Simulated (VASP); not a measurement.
# CsAuBr3: what each functional gives, and what it costs

How does the gap of CsAuBr3 depend on the functional? The levels: LDA, r2SCAN, TB-mBJ, TPSS, SCAN, HSE06, LDA + SOC and TB-mBJ + SOC. The start is a cell from a database of measured crystal structures.

Calculated with VASP 6.6.1; LDA; plane waves and PAW (Cs_sv, Au, Br), in the first sound run; inputs show where later runs differ.

**1. The starting structure**

It takes space group I4/mmm (No. 139, tetragonal). Conventional cell: a = 7.759 Å, b = 7.759 Å, c = 11.308 Å, α = 90.00°, β = 90.00°, γ = 90.00°. Cs has 12 Br at 3.90 to 3.95 Å nearest. Nearest to Au lie 4 Br at 2.44 Å. Nearest to Au lie 6 Br at 2.40 to 3.05 Å. Nearest to Br lie 2 Au at 2.44 to 3.05 Å and 4 Cs at 3.95 Å. Nearest to Br lie 2 Au at 2.40 to 3.25 Å and 4 Cs at 3.90 Å. Farther neighbours and most contacts between anions are not listed.

Coordinates:

```cif
data_structure
_symmetry_space_group_name_H-M 'I4/mmm'
_symmetry_Int_Tables_number 139
_cell_length_a 7.7592
_cell_length_b 7.7592
_cell_length_c 11.3079
_cell_angle_alpha 90.000
_cell_angle_beta 90.000
_cell_angle_gamma 90.000
_cell_volume 680.79
loop_
_atom_site_label
_atom_site_type_symbol
_atom_site_symmetry_multiplicity
_atom_site_Wyckoff_symbol
_atom_site_fract_x
_atom_site_fract_y
_atom_site_fract_z
_atom_site_occupancy
Cs1 Cs 4 d 0.00000 0.50000 0.25000 1
Au1 Au 2 a 0.00000 0.00000 0.00000 1
Au2 Au 2 b 0.50000 0.50000 0.00000 1
Br1 Br 8 h 0.22200 0.22200 0.00000 1
Br2 Br 4 e 0.50000 0.50000 0.21220 1
```

**2. Bands with LDA, k 3×3×3**

The mesh alone shows little of the dispersion and can miss band extrema, so KPOINTS_OPT adds a path through the symmetry points after the self-consistent cycle. LDA, the lowest rung, knows the local density alone.

INCAR reads:

```
SYSTEM = CsAuBr3
PREC = Accurate
ENCUT = 400
EDIFF = 1E-06
NELM = 100
ISMEAR = 0
SIGMA = 0.02
LREAL = .FALSE.
ALGO = Normal
GGA = CA
NBANDS = 65
LASPH = .TRUE.
LORBIT = 11
LWAVE = .FALSE.
LCHARG = .FALSE.
KPAR = 2
NCORE = 4
```

POSCAR reads:

```
CsAuBr3
1.0
   -3.8796000000      3.8796000000      5.6539500000
    3.8796000000     -3.8796000000      5.6539500000
    3.8796000000      3.8796000000     -5.6539500000
Cs Au Br
2 2 6
Direct
    0.7500000000      0.2500000000      0.5000000000
    0.2500000000      0.7500000000      0.5000000000
    0.0000000000      0.0000000000      0.0000000000
    0.5000000000      0.5000000000      0.0000000000
    0.2220000000      0.2220000000      0.4440000000
    0.2220000000      0.7780000000      0.0000000000
    0.7780000000      0.7780000000      0.5560000000
    0.7780000000      0.2220000000      0.0000000000
    0.7122000000      0.7122000000      0.0000000000
    0.2878000000      0.2878000000      0.0000000000
```

KPOINTS reads:

```
Automatic mesh
0
Gamma
3 3 3
0 0 0
```

KPOINTS_OPT reads:

```
Line mode
12
Line-mode
Reciprocal
  0.00000000   0.00000000   0.00000000 GAMMA
  0.00000000   0.00000000   0.50000000 X

  0.00000000   0.00000000   0.50000000 X
 -0.23541817   0.23541817   0.50000000 Y

 -0.23541817   0.23541817   0.50000000 Y
 -0.36770908   0.36770908   0.36770908 S

 -0.36770908   0.36770908   0.36770908 S
  0.00000000   0.00000000   0.00000000 GAMMA

  0.00000000   0.00000000   0.00000000 GAMMA
  0.50000000   0.50000000  -0.50000000 Z

  0.50000000   0.50000000  -0.50000000 Z
  0.36770908   0.63229092  -0.36770908 S1

  0.36770908   0.63229092  -0.36770908 S1
  0.00000000   0.50000000   0.00000000 N

  0.00000000   0.50000000   0.00000000 N
  0.25000000   0.25000000   0.25000000 P

  0.25000000   0.25000000   0.25000000 P
  0.50000000   0.50000000  -0.23541817 Y1

  0.50000000   0.50000000  -0.23541817 Y1
  0.50000000   0.50000000  -0.50000000 Z

  0.00000000   0.00000000   0.50000000 X
  0.25000000   0.25000000   0.25000000 P
```

Potentials, in the order of the species: Cs_sv, Au and Br (PBE family, release 64).

On the command line:

```sh
mpirun -np 8 vasp_std
```

Log:

```text
[banner, memory and clock lines left out]
running    8 mpi-ranks, on    1 nodes
 distrk:  each k-point on    4 cores,    2 groups
 distr:  one band on    4 cores,    1 groups

 POSCAR found type information on POSCAR CsAuBr
 POSCAR found :  3 types and      10 ions
|                                                                             |
|               ----> ADVICE to this user running VASP <----                  |
|                                                                             |
|     You enforced a specific xc type in the INCAR file but a different       |
|     [... a line on the potential file left out ...]
|     I HOPE YOU KNOW WHAT YOU ARE DOING!                                     |
|                                                                             |

 LDA part: xc-table for (Slater(with rela. corr.)+CA(PZ))
 , standard interpolation
 POSCAR, INCAR and KPOINTS ok, starting setup
 FFT: planning ... GRIDC
 FFT: planning ... GRID_SOFT
 FFT: planning ... GRID
 WAVECAR not read
 entering main loop
       N       E                     dE             d eps       ncg     rms          rms(c)
DAV:   1     0.471134332886E+03    0.47113E+03   -0.29259E+04   780   0.871E+02
DAV:   2     0.408028345135E+01   -0.46705E+03   -0.44180E+03   966   0.195E+02
DAV:   3    -0.350725837753E+02   -0.39153E+02   -0.38842E+02   936   0.595E+01
DAV:   4    -0.355537389892E+02   -0.48116E+00   -0.48051E+00   896   0.747E+00
DAV:   5    -0.355586114330E+02   -0.48724E-02   -0.48713E-02   975   0.740E-01    0.177E+01
DAV:   6    -0.327810165383E+02    0.27776E+01   -0.10166E+01   861   0.165E+01    0.135E+01
DAV:   7    -0.327208025996E+02    0.60214E-01   -0.15921E+00   864   0.500E+00    0.647E+00
DAV:   8    -0.326759182356E+02    0.44884E-01   -0.13416E-01   918   0.178E+00    0.217E+00
DAV:   9    -0.326692487915E+02    0.66694E-02   -0.19915E-02   912   0.802E-01    0.398E-01
DAV:  10    -0.326689529278E+02    0.29586E-03   -0.29209E-03   919   0.232E-01    0.166E-01
DAV:  11    -0.326689422500E+02    0.10678E-04   -0.68510E-04   888   0.115E-01    0.771E-02
DAV:  12    -0.326689214475E+02    0.20802E-04   -0.83989E-05   871   0.613E-02    0.223E-02
DAV:  13    -0.326689227214E+02   -0.12738E-05   -0.12979E-05   904   0.120E-02    0.529E-03
DAV:  14    -0.326689226616E+02    0.59726E-07   -0.10090E-06   550   0.459E-03
   1 F= -.32668923E+02 E0= -.32668923E+02  d E =-.138116E-37
 Start KPOINTS_OPT (optional k-point list driver)
k-point batch [1-6\132]
       N       E                     dE             ncg
DAV:   1     0.467998303989E+03   -0.11467E+04      780
DAV:   2    -0.230717717218E+04   -0.27752E+04      988
DAV:   3    -0.253811298486E+04   -0.23094E+03      920
DAV:   4    -0.254090345438E+04   -0.27905E+01      920
DAV:   5    -0.254093354722E+04   -0.30093E-01      936
DAV:   6    -0.254093421258E+04   -0.66536E-03      896
DAV:   7    -0.254093423236E+04   -0.19773E-04      936
DAV:   8    -0.254093423299E+04   -0.62940E-06      704
[...]
k-point batch [127-132\132]
       N       E                     dE             ncg
DAV:   1     0.437301720409E+03   -0.76955E+04      780
DAV:   2    -0.234782053004E+04   -0.27851E+04      981
DAV:   3    -0.256264163730E+04   -0.21482E+03      944
DAV:   4    -0.256514442792E+04   -0.25028E+01      944
DAV:   5    -0.256517168554E+04   -0.27258E-01      968
DAV:   6    -0.256517230064E+04   -0.61510E-03      960
DAV:   7    -0.256517231934E+04   -0.18703E-04      960
DAV:   8    -0.256517231995E+04   -0.60835E-06      768
```

It took 2.5 min on 8 MPI ranks of Intel Xeon 6975P-C (Granite Rapids), shared host; peak memory 2 GiB; 19 min of CPU time.

The logs omit lines about the potential files and the build; timing stands in the text.

OUTCAR, selected parts (step 2):

```text
ion  position               nearest neighbor table
   1  0.750  0.250  0.500-
   2  0.250  0.750  0.500-
   3  0.000  0.000  0.000-   5 2.44   6 2.44   7 2.44   8 2.44
   4  0.500  0.500  0.000-   9 2.40  10 2.40   8 3.05   7 3.05   6 3.05   5 3.05
   5  0.222  0.222  0.444-   3 2.44   4 3.05
   6  0.222  0.778  0.000-   3 2.44   4 3.05
   7  0.778  0.778  0.556-   3 2.44   4 3.05
   8  0.778  0.222  0.000-   3 2.44   4 3.05
   9  0.712  0.712  0.000-   4 2.40
  10  0.288  0.288  0.000-   4 2.40

  LATTYP: Found a body centered tetragonal cell.
 ALAT       =     7.7592000000
 C/A-ratio  =     1.4573538509

 Subroutine GETGRP returns: Found 16 space group operations
 (whereof 16 operations were pure point group operations)

The static configuration has the point symmetry D_4h.

 Found      6 irreducible k-points:

   k-points           NKPTS =      6   k-points in BZ     NKDIM =      6   number of bands    NBANDS=     65

   dimension x,y,z NGX =    54 NGY =   54 NGZ =   54
   dimension x,y,z NGXF=   108 NGYF=  108 NGZF=  108

   ENCUT  =  400.0 eV  29.40 Ry    5.42 a.u.  12.85 12.85 12.85*2*pi/ulx,y,z

   NELECT =      82.0000    total number of electrons

 k-points in reciprocal lattice and weights: Automatic mesh
   0.00000000  0.00000000  0.00000000       0.037
   0.33333333 -0.00000000  0.00000000       0.296
   0.33333333  0.33333333  0.00000000       0.296
  -0.33333333  0.33333333  0.00000000       0.148
  -0.33333333  0.33333333  0.33333333       0.148
  -0.33333333 -0.33333333  0.33333333       0.074

 average (electrostatic) potential at core
       1 -48.9988       2 -48.9988       3 -72.6949       4 -71.3585       5 -64.1706
       6 -64.1706       7 -64.1706       8 -64.1706       9 -63.9421      10 -63.9421

 E-fermi :   0.5749

 k-point     1 :       0.0000    0.0000    0.0000
  band No.  band energies     occupation
    ...
     37      -0.4937      2.00000
     38      -0.1902      2.00000
     39      -0.0016      2.00000
     40       0.1324      2.00000
     41       0.1324      2.00000
     42       2.2895      0.00000
     43       3.4169      0.00000
     44       4.7612      0.00000
     45       5.3166      0.00000
     46       5.3286      0.00000
    ...

 k-point     2 :       0.3333   -0.0000    0.0000
  band No.  band energies     occupation
    ...
     37      -0.3271      2.00000
     38      -0.1878      2.00000
     39      -0.1112      2.00000
     40       0.0133      2.00000
     41       0.3943      2.00000
     42       1.6267      0.00000
     43       3.6590      0.00000
     44       4.9728      0.00000
     45       5.4103      0.00000
     46       5.8956      0.00000
    ...

 k-point     3 :       0.3333    0.3333    0.0000
  band No.  band energies     occupation
    ...
     37      -0.3891      2.00000
     38      -0.2072      2.00000
     39      -0.2045      2.00000
     40      -0.1353      2.00000
     41      -0.0336      2.00000
     42       1.9669      0.00000
     43       4.5654      0.00000
     44       5.2313      0.00000
     45       6.3702      0.00000
     46       6.3709      0.00000
    ...

  Total       -1.9549659     -1.9549659     -2.2475689      0.0000000      0.0000000      0.0000000
  in kB       -9.2016119     -9.2016119    -10.5788326      0.0000000      0.0000000      0.0000000
  external PRESSURE =      -9.6606855 kB  Pullay stress =       0.0000000 kB

  energy-cutoff  :      400.00
  volume of cell :      340.40
      direct lattice vectors                 reciprocal lattice vectors
    -3.879600000  3.879600000  5.653950000     0.000000000  0.128879266  0.088433750
     3.879600000 -3.879600000  5.653950000     0.128879266  0.000000000  0.088433750
     3.879600000  3.879600000 -5.653950000     0.128879266  0.128879266  0.000000000

 POSITION                                       TOTAL-FORCE (eV/Angst)
 -----------------------------------------------------------------------------------
      0.00000      3.87960      2.82698        -0.000000     -0.000000     -0.000000
      3.87960      0.00000      2.82698        -0.000000     -0.000000     -0.000000
      0.00000      0.00000      0.00000        -0.000000     -0.000000     -0.000000
      0.00000      0.00000      5.65395        -0.000000     -0.000000     -0.000000
      1.72254      1.72254      0.00000         0.314922      0.314922     -0.000000
      2.15706     -2.15706      5.65395        -0.314922      0.314922     -0.000000
      2.15706      2.15706      5.65395        -0.314922     -0.314922      0.000000
     -2.15706      2.15706      5.65395         0.314922     -0.314922     -0.000000
      0.00000      0.00000      8.05349        -0.000000     -0.000000      0.129134
      0.00000      0.00000      3.25441         0.000000     -0.000000     -0.129134
 -----------------------------------------------------------------------------------
    total drift:                                0.000000      0.000000      0.000000

  FREE ENERGIE OF THE ION-ELECTRON SYSTEM (eV)
  ---------------------------------------------------
  free  energy   TOTEN  =       -32.6689226616 eV

  energy  without entropy=      -32.6689226616  energy(sigma->0) =      -32.66892266

 total charge
# of ion       s       p       d       tot
------------------------------------------
    1        1.888   4.663   0.020   6.570
    2        1.888   4.663   0.020   6.570
    3        0.600   0.419   8.671   9.690
    4        0.591   0.271   8.779   9.641
    5        1.613   3.160   0.029   4.802
    6        1.613   3.160   0.029   4.802
    7        1.613   3.160   0.029   4.802
    8        1.613   3.160   0.029   4.802
    9        1.603   3.190   0.029   4.822
   10        1.603   3.190   0.029   4.822
--------------------------------------------------
tot         14.625  29.033  17.664  61.322

[... 3 further parts left out ...]
```

Spin-orbit coupling is off here; with elements this heavy it splits and shifts levels by tenths of an eV or more. The PAW data sets were made with PBE, though LDA sets exist; this is a small mismatch.

Numbers from this step:

| Quantity | Value |
| --- | --- |
| SCF cycles | 14 |
| electrons | 82 |
| bands | 65 |
| irreducible k-points | 6 |
| symmetry operations | 16 |
| free energy (TOTEN) | -32.67 eV |
| Fermi energy | 0.5749 eV |
| pressure | -0.9661 GPa |
| metallic | no |
| least gap on mesh and path | 0.8565 eV |
| least direct gap on mesh and path | 0.8674 eV |
| valence top at k | -0.2006, 0.2006, 0.2006 |
| conduction bottom at k | -0.2340, 0.2340, 0.2340 |
| least direct gap at k | -0.2340, 0.2340, 0.2340 |

Electronic bands along the path, in eV, zero at the valence-band top; v1 is the highest filled band, c1 the lowest empty one:

| point | v4 | v3 | v2 | v1 | c1 | c2 | c3 | c4 |
| --- | --- | --- | --- | --- | --- | --- | --- | --- |
| Γ | -0.73 | -0.54 | -0.41 | -0.41 | 1.75 | 2.88 | 4.22 | 4.77 |
| 0.45 of the way | -0.71 | -0.55 | -0.43 | -0.30 | 1.36 | 3.13 | 4.68 | 5.07 |
| X | -0.94 | -0.75 | -0.67 | -0.45 | 1.85 | 4.40 | 5.52 | 5.70 |
| 0.45 of the way | -0.95 | -0.75 | -0.66 | -0.48 | 1.67 | 4.44 | 5.20 | 5.61 |
| Y | -0.73 | -0.63 | -0.55 | -0.43 | 1.25 | 4.59 | 4.68 | 5.93 |
| 0.55 of the way | -0.70 | -0.62 | -0.56 | -0.46 | 1.24 | 4.48 | 4.60 | 5.72 |
| S | -0.68 | -0.62 | -0.58 | -0.55 | 1.28 | 4.42 | 4.53 | 5.63 |
| 0.45 of the way | -0.78 | -0.57 | -0.48 | 0.00 | 0.93 | 3.18 | 4.71 | 5.09 |
| Γ | -0.73 | -0.54 | -0.41 | -0.41 | 1.75 | 2.88 | 4.22 | 4.77 |
| 0.45 of the way | -0.85 | -0.55 | -0.55 | -0.55 | 1.75 | 2.97 | 4.50 | 5.20 |
| Z | -1.03 | -0.57 | -0.57 | -0.56 | 1.74 | 4.32 | 5.32 | 5.79 |
| 0.45 of the way | -1.02 | -0.59 | -0.58 | -0.57 | 1.63 | 4.35 | 5.27 | 5.39 |
| S1 | -0.68 | -0.62 | -0.58 | -0.55 | 1.28 | 4.42 | 4.53 | 5.63 |
| 0.45 of the way | -0.76 | -0.68 | -0.55 | -0.26 | 1.01 | 3.98 | 4.09 | 5.57 |
| N | -0.78 | -0.75 | -0.55 | -0.09 | 0.86 | 3.59 | 3.81 | 5.35 |
| 0.45 of the way | -0.82 | -0.76 | -0.64 | -0.60 | 1.34 | 3.80 | 4.27 | 5.62 |
| P | -0.97 | -0.76 | -0.65 | -0.65 | 1.67 | 4.18 | 5.10 | 6.06 |
| 0.45 of the way | -0.92 | -0.75 | -0.69 | -0.55 | 1.61 | 4.25 | 4.85 | 5.74 |
| Y1 | -0.73 | -0.63 | -0.55 | -0.43 | 1.25 | 4.59 | 4.68 | 5.93 |
| 0.45 of the way | -0.69 | -0.63 | -0.59 | -0.57 | 1.44 | 4.40 | 5.03 | 5.54 |
| Z | -1.03 | -0.57 | -0.57 | -0.56 | 1.74 | 4.32 | 5.32 | 5.79 |
| jump to X | -0.94 | -0.75 | -0.67 | -0.45 | 1.85 | 4.40 | 5.52 | 5.70 |
| 0.45 of the way | -0.91 | -0.75 | -0.70 | -0.50 | 1.78 | 4.31 | 5.27 | 5.64 |
| P | -0.97 | -0.76 | -0.65 | -0.65 | 1.67 | 4.18 | 5.10 | 6.06 |

Of the projections kept (Cs, Au, Br), the largest for each band there; the rest of the weight can lie on other orbitals:

| point | v4 | v3 | v2 | v1 | c1 | c2 | c3 | c4 |
| --- | --- | --- | --- | --- | --- | --- | --- | --- |
| Γ | Au 0.79 | Br 1.00 | Br 0.79 | Br 0.79 | Br 0.55 | Br 0.50 | Br 0.53 | Br 0.42 |
| X | Br 0.70 | Br 0.76 | Br 0.55 | Br 0.80 | Br 0.53 | Au 0.51 | Br 0.51 | Au 0.53 |
| Y | Br 0.91 | Br 0.57 | Br 0.69 | Au 0.53 | Br 0.55 | Au 0.52 | Au 0.53 | Br 0.42 |
| S | Br 1.00 | Br 0.59 | Au 0.54 | Br 0.62 | Br 0.55 | Au 0.54 | Au 0.54 | Br 0.50 |
| Γ | Au 0.79 | Br 1.00 | Br 0.79 | Br 0.79 | Br 0.55 | Br 0.50 | Br 0.53 | Br 0.42 |
| Z | Br 0.67 | Br 0.59 | Br 0.59 | Br 1.00 | Br 0.55 | Au 0.52 | Br 0.47 | Au 0.53 |

Force by atom:

| atom | x (eV/Å) | y (eV/Å) | z (eV/Å) | size |
| --- | --- | --- | --- | --- |
| Cs1 | 0.000 | 0.000 | 0.000 | 0.000 |
| Cs2 | 0.000 | 0.000 | 0.000 | 0.000 |
| Au3 | 0.000 | 0.000 | 0.000 | 0.000 |
| Au4 | 0.000 | 0.000 | 0.000 | 0.000 |
| Br5 | 0.315 | 0.315 | 0.000 | 0.445 |
| Br6 | -0.315 | 0.315 | 0.000 | 0.445 |
| Br7 | -0.315 | -0.315 | 0.000 | 0.445 |
| Br8 | 0.315 | -0.315 | 0.000 | 0.445 |
| Br9 | 0.000 | 0.000 | 0.129 | 0.129 |
| Br10 | 0.000 | 0.000 | -0.129 | 0.129 |

The gap is 0.86 eV, indirect. The direct gap lies only 0.011 eV higher.

(Continued in part 2 of 5.)

[Lines on the potential files, build, host, timing and source positions are cut from VASP's logs without a mark.]

[Logs are printed without paths, hosts, clocks, repeated set-up lines and the standing remarks that a program may print on its own settings, such as how far it seeks lower states.]

[Hosts, paths, dates, database ids (printed as entryN), source tags and the programs' standing remarks are cut or masked in the printed files.]

[A measured line is paired with the nearest computed mode of its activity, which favours agreement.]

[In band tables of VASP the shares of atoms and orbitals are scaled to a sum of 1 inside the atoms' spheres.]
